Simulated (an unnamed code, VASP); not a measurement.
# Ti33O64 (start site: Ti_i (6-fold void)) in two plane-wave programs

Wanted: the spread between two codes on one cell, functional and k mesh. The structure shown is the end of the unnamed-code relaxation below.

Method: plane waves, with VASP 6.6.1 beside it; r2SCAN, in the unnamed code.

**1. Starting point**

The cell holds 97 atoms: 33 Ti and 64 O. Its edges and angles: a = 9.092 Å, b = 11.028 Å, c = 9.789 Å, α = 90.0°, β = 90.0°, γ = 90.0°. It derives from TiO2 (TiO2 (Pbcn)). Nearest the centre at fractional (0.000, 0.309, 0.375): Ti33 at 0.10 Å, O35 at 1.88 Å, O68 at 1.88 Å, O37 at 1.94 Å, O74 at 1.94 Å, O41 at 1.94 Å, O70 at 1.95 Å, Ti1 at 2.65 Å. The cell carries charge +4.

**2. The unnamed code: relaxation, r2SCAN**

The unnamed code runs on its PAW soft_1 files.

This run makes the geometry at which the two programs are then compared.

Input file input.yaml:

```yaml
crystal:
  lattice:
    - [4.54609151, 0.0, 0.0]
    - [0.0, 5.51384227, 0.0]
    - [0.0, 0.0, 4.89463554]
  atoms:
    - { symbol: Ti, position: [0.5, 0.67581718, 0.75] }
    - { symbol: Ti, position: [0.0, 0.82418282, 0.25] }
    - { symbol: Ti, position: [0.5, 0.32418282, 0.25] }
    - { symbol: Ti, position: [0.0, 0.17581718, 0.75] }
    - { symbol: O, position: [0.72887119, 0.61816223, 0.08083418] }
    - { symbol: O, position: [0.22887119, 0.88183777, 0.91916582] }
    - { symbol: O, position: [0.77112881, 0.88183777, 0.58083418] }
    - { symbol: O, position: [0.27112881, 0.61816223, 0.41916582] }
    - { symbol: O, position: [0.72887119, 0.38183777, 0.58083418] }
    - { symbol: O, position: [0.22887119, 0.11816223, 0.41916582] }
    - { symbol: O, position: [0.77112881, 0.11816223, 0.08083418] }
    - { symbol: O, position: [0.27112881, 0.38183777, 0.91916582] }
  supercell: [2, 2, 2]
  defects: [{ interstitial: { symbol: Ti, position: [0.0, 0.308589, 0.375] } }]
total_charge: 4
basis:
  ecutwfc: 500
  xc_grid: 2
hamiltonian:
  xc: r2scan
  pseudopotentials: { kind: paw, paw: { folder: soft_1 } }
kpoints:
  mp_grid: { grid: [1, 1, 1], shift: [0.25, 0.25, 0.25] }
scf:
  occupations: { method: fixed }
  max_iter: 100
output:
  forces: true
  charged_corrections: { epsilon: [8.12, 6.56, 7.66], static_epsilon: [96.87, 32.6, 88.34] }
relax:
  f_tol: 0.02
  max_steps: 80
  random_displacement: { amplitude: 0.05, seed: 7649 }
checkpoint:
  write: "../qp4.relax.run"
  compress: false
  write_wavefunctions: true
  write_every: 100000
```

Run with:

```bash
dft run input.yaml --threads 32 --pin off --max-ram 56524MiB --backend cuda --events-out ev --progress --plain --runs-dir out --max-vram 78GiB
```

The log of the run:

```text
Engine: dft, aarch64-unknown-linux-gnu
[...]
Pseudopotential: Ti, paw, valence charge 12, recommended cutoff 500 eV (meta_gga), soft_1/Ti.paw
Pseudopotential: O, paw, valence charge 6, recommended cutoff 500 eV (meta_gga), soft_1/O.paw
Functional definition: r2SCAN
[...]
Crystal: 97 atoms, lattice volume = 981.528 Å³
Basis set: ecut = 500 eV, 24899 PW (Γ), exchange–correlation on 144×162×144 points (8 copies of the dense FFT grid, shifted against one another)
Bands: 485, of which v1, the nominal top of the filled ones, is band 388 counted from 1 (387 counted from 0)
[...]
k-points: 1
[...]
Functional: x = r2scan, c = r2scan; τ floored in thin density (d = 2e-4 eV/Å³)
[...]
SCF iter   2: F=—  HF=-119236.979513 eV  |F-HF|=—  |Δ(HF+E_count)|=    3.50e0  Δρ=7.47e-2  dr2=7.65e1  dr2_τ=7.67e0  ethr=3.10e-3  ⟨swp⟩=3.0  Hψ=1147  notcnv=0  defer=90
[...]
SCF 1 converged in 20 iterations: F = -119223.408470 eV  dr2 = 8.35e-6
[...]
relax step   1: F+E_penalty+E_count = -119223.40847013 eV  Δ(F+E_penalty+E_count) = +0.000e0 eV  max|allowed force component| = 1.132e1 eV/Å  Δτ_max = 0.0000 Å  (20 SCF iters, dr2 threshold 1.00e-5 eV [...]
[...]
SCF iter   2: F=—  HF=-119231.172083 eV  |F-HF|=—  |Δ(HF+E_count)|=    1.83e0  Δρ=8.40e-3  dr2=6.69e-1  dr2_τ=7.97e-2  ethr=6.12e-4  ⟨swp⟩=4.0  Hψ=1311  notcnv=0  defer=94
[...]
SCF iter   8: F=-119231.116001 eV  HF=-119231.116004 eV  |F-HF|=3.32e-6  |Δ(HF+E_count)|=   3.48e-6  Δρ=3.77e-5  dr2=1.38e-5  dr2_τ=1.35e-6  ethr=1.29e-8  ⟨swp⟩=2.0  Hψ=1459  notcnv=0
SCF 2 converged in 8 iterations: F = -119231.116001 eV  dr2 = 1.38e-5
[...]
relax step   8: F+E_penalty+E_count = -119234.09655531 eV  Δ(F+E_penalty+E_count) = -2.575e-4 eV  max|allowed force component| = 5.255e-3 eV/Å  Δτ_max = 0.0077 Å  (7 SCF iters, accepted)
[...]
SCF converged after 2 iterations
[...]
```

It took 9.8 s on 1 × NVIDIA GB200 (shared by up to 2 runs) with 32 threads of Arm Neoverse V2, shared host; peak memory 2.1 GiB.

**3. VASP: single point, r2SCAN**

The same cell, functional and mesh now go to VASP, with its own data sets.

Lines of VASP's logs that name or quote its potential files are left out.

Input file INCAR:

```
SYSTEM = Ti33O64
PREC = Accurate
ENCUT = 580
EDIFF = 1E-06
NELM = 120
ISMEAR = 0
SIGMA = 0.01
LREAL = Auto
ALGO = Normal
METAGGA = R2SCAN
LASPH = .TRUE.
NELECT = 776
NBANDS = 456
LORBIT = 11
LWAVE = .FALSE.
LCHARG = .FALSE.
ISIF = 2
ISYM = 0
GGA_COMPAT = .FALSE.
EFERMI = MIDGAP
LMIXTAU = .TRUE.
NCORE = 2
```

Input file POSCAR:

```
Ti33O64
1.0
    9.0921830200      0.0000000000      0.0000000000
    0.0000000000     11.0276845400      0.0000000000
    0.0000000000      0.0000000000      9.7892710800
Ti O
33 64
Direct
    0.2893300000      0.3381100000      0.3768800000
    0.9977600000      0.4213800000      0.1097000000
    0.2488300000      0.1595500000      0.1243400000
    0.9997500000      0.0466400000      0.3749800000
[... 1 atom line left out ...]
    0.0016800000      0.4212800000      0.6401900000
    0.2490500000      0.1591500000      0.6282300000
[... 4 atom lines left out ...]
    0.9997180000      0.5900300000      0.3750600000
[... 4 atom lines left out ...]
    0.7101800000      0.3382000000      0.3731200000
[... 1 atom line left out ...]
    0.7504700000      0.1592900000      0.1216700000
[... 3 atom lines left out ...]
    0.7506200000      0.1595600000      0.6256000000
[... 9 atom lines left out ...]
    0.9997630000      0.2991100000      0.3749100000
    0.3613500000      0.3094700000      0.0416200000
    0.1149200000      0.4300000000      0.4567500000
    0.3917000000      0.4484300000      0.2860700000
    0.1301800000      0.3125300000      0.2186400000
    0.3661200000      0.1940000000      0.2916000000
    0.1155400000      0.0555900000      0.2100500000
[... 1 atom line left out ...]
    0.1293800000      0.1879500000      0.4558200000
    0.3696100000      0.3083300000      0.5443100000
    0.1154800000      0.4431100000      0.9568000000
[... 1 atom line left out ...]
    0.1352300000      0.3079200000      0.7091800000
[... 1 atom line left out ...]
    0.1130100000      0.0575600000      0.7099100000
[... 1 atom line left out ...]
    0.1342300000      0.1926400000      0.9628300000
[... 1 atom line left out ...]
    0.1160200000      0.9338600000      0.4644500000
[... 3 atom lines left out ...]
    0.1127900000      0.5585400000      0.2097400000
[... 1 atom line left out ...]
    0.1358500000      0.6887200000      0.4592000000
[... 5 atom lines left out ...]
    0.1131800000      0.5588600000      0.7098300000
    0.3820600000      0.5588400000      0.5382900000
[... 1 atom line left out ...]
    0.8643100000      0.3079400000      0.0406400000
    0.6078800000      0.4484300000      0.4640500000
    0.8844900000      0.4299500000      0.2932300000
    0.6298600000      0.3083000000      0.2057400000
    0.8701600000      0.1879600000      0.2942000000
[... 1 atom line left out ...]
    0.8865800000      0.0575800000      0.0402100000
    0.6333200000      0.1939900000      0.4584400000
    0.8693100000      0.3125100000      0.5313400000
[... 1 atom line left out ...]
    0.8838800000      0.4432600000      0.7931100000
    0.6380900000      0.3094700000      0.7082900000
    0.8650900000      0.1926700000      0.7872400000
[... 1 atom line left out ...]
    0.8839900000      0.0556100000      0.5398600000
[... 3 atom lines left out ...]
    0.8836000000      0.9337400000      0.2855400000
[... 1 atom line left out ...]
    0.8637200000      0.6887300000      0.2907600000
    0.6175000000      0.5588800000      0.2116500000
    0.8863700000      0.5589200000      0.0402600000
[... 7 atom lines left out ...]
    0.8869000000      0.5586500000      0.5402400000
    0.6353700000      0.6934400000      0.9601600000
```

Input file KPOINTS:

```
Points of the shifted mesh
1
Reciprocal
 0.2500000000  0.2500000000  0.2500000000 1
```

The projector-augmented-wave data sets are Ti_sv and O (PBE family, release 64).

Run with:

```bash
mpirun -np 8 vasp_std
```

The log of the run:

```text
[banner, memory and clock lines left out]
running    8 mpi-ranks, on    1 nodes
[...]
|                                                                             |
|               ----> ADVICE to this user running VASP <----                  |
|                                                                             |
|     You enforced a specific xc type in the INCAR file but a different       |
|     [... a line on the potential file left out ...]
|     I HOPE YOU KNOW WHAT YOU ARE DOING!                                     |
|                                                                             |

 LDA part: xc-table for (None), standard interpolation
 POSCAR, INCAR and KPOINTS ok, starting setup
[...]
entering main loop
       N       E                     dE             d eps       ncg     rms          rms(c)
DAV:   1     0.144640540506E+05    0.14464E+05   -0.39995E+05   912   0.226E+03
DAV:   2     0.203541779726E+04   -0.12429E+05   -0.11973E+05   912   0.721E+02
DAV:   3    -0.126777913031E+04   -0.33032E+04   -0.31706E+04  1120   0.311E+02
DAV:   4    -0.164144574480E+04   -0.37367E+03   -0.37250E+03  1288   0.110E+02
DAV:   5    -0.167333740316E+04   -0.31892E+02   -0.31876E+02  1456   0.263E+01BRMIX: very serious problems
 the old and the new charge density differ
 old charge density:   780.00000 new  776.00000
    0.130E+02
DAV:   6    -0.127854855344E+04    0.39479E+03   -0.13720E+03  1256   0.108E+02    0.471E+01
DAV:   7    -0.119811816558E+04    0.80430E+02   -0.13184E+02  1096   0.226E+01    0.235E+01
DAV:   8    -0.124838901717E+04   -0.50271E+02   -0.21142E+01  1144   0.125E+01    0.891E+00
DAV:   9    -0.115364064133E+04    0.94748E+02   -0.21983E+01   976   0.117E+01    0.587E+00
[...]
DAV:  21    -0.116038225754E+04   -0.28881E-04   -0.22766E-05   976   0.114E-02    0.997E-03
DAV:  22    -0.116038226635E+04   -0.88065E-05   -0.69159E-06   896   0.709E-03    0.499E-03
DAV:  23    -0.116038226578E+04    0.56830E-06   -0.18984E-06   576   0.381E-03
   1 F= -.11603823E+04 E0= -.11603823E+04  d E =0.000000E+00
```

Parts of OUTCAR (step 3):

```text
  FREE ENERGIE OF THE ION-ELECTRON SYSTEM (eV)
  ---------------------------------------------------
  free  energy   TOTEN  =     -1160.3822657828 eV

  energy  without entropy=    -1160.3822657828  energy(sigma->0) =    -1160.38226578
```

This run has no spin polarisation, so a moment on Ti, if there is one, isn't seen.

**4. Comparison**

Known differences besides the potentials themselves: VASP keeps PBE cores, the unnamed code makes them for the functional; fixed occupations in the unnamed code, narrow Gaussian smearing in VASP; the cutoff is 500 eV in the unnamed code and 580 eV in VASP (PREC = Accurate, projectors in real space); in our runs with r2SCAN, forces from VASP's data set Ti_sv part from the unnamed code's all-electron ones, so neither program is the reference here. Total energies have different zeros and are not compared.

Compared:

| quantity | unnamed code | VASP | difference |
| --- | --- | --- | --- |
| gap on the k mesh (eV) | 2.968 | 2.972 | -0.004 |

Forces on 7 of the 97 atoms, those with the largest forces and the largest differences (eV/Å; atoms numbered as in POSCAR):

| atom | unnamed code x, y, z | VASP x, y, z |
| --- | --- | --- |
| Ti1 | 0.002, -0.001, 0.003 | -0.130, -0.068, 0.000 |
| Ti3 | -0.001, 0.002, 0.001 | 0.000, 0.132, 0.036 |
| Ti4 | -0.001, 0.000, -0.002 | -0.001, 0.133, -0.001 |
| Ti17 | 0.001, 0.001, 0.002 | 0.132, -0.069, 0.007 |
| Ti23 | -0.001, 0.000, -0.002 | 0.000, 0.131, -0.037 |
| O36 | 0.000, -0.001, -0.001 | 0.067, 0.106, -0.058 |
| O67 | -0.001, 0.001, 0.000 | -0.069, 0.109, 0.058 |

The forces differ by 51 meV/Å r.m.s., where the r.m.s. force is 0.002 eV/Å in the unnamed code and 0.051 eV/Å in VASP: the atoms lie near their places of rest in the unnamed code, so a percentage would say little (all taken over all components). A gap on the mesh is an upper bound, since the band edges may lie between its points. The cell carries a charge of +4 e against a uniform background, so its pressure also hangs on how the neutralising background is counted, and in a defect's cell a gap may be the spacing between its levels.

**5. What came out**

| Item | Value |
| --- | --- |
| r.m.s. force difference (single point, r2SCAN) | 51 meV/Å |

What this shows: The r.m.s. force difference is 51 meV/Å (single point, r2SCAN), beyond the 12 meV/Å picked in this series as the mark of a large difference. What causes the difference of the single point, r2SCAN pair stays open here. Such differences can come from data sets, numerical settings and the points named under the comparisons, not from the functional's error against experiment.

[Lines on the potential files, build, host, timing and source positions are cut from VASP's logs without a mark.]

[Logs are printed without paths, hosts, clocks, repeated set-up lines and the standing remarks that a program may print on its own settings, such as how far it seeks lower states.]

[Hosts, paths, dates, database ids (printed as entryN), source tags and the programs' standing remarks are cut or masked in the printed files.]

[VASP runs that did not converge can be left out without a line of their own.]
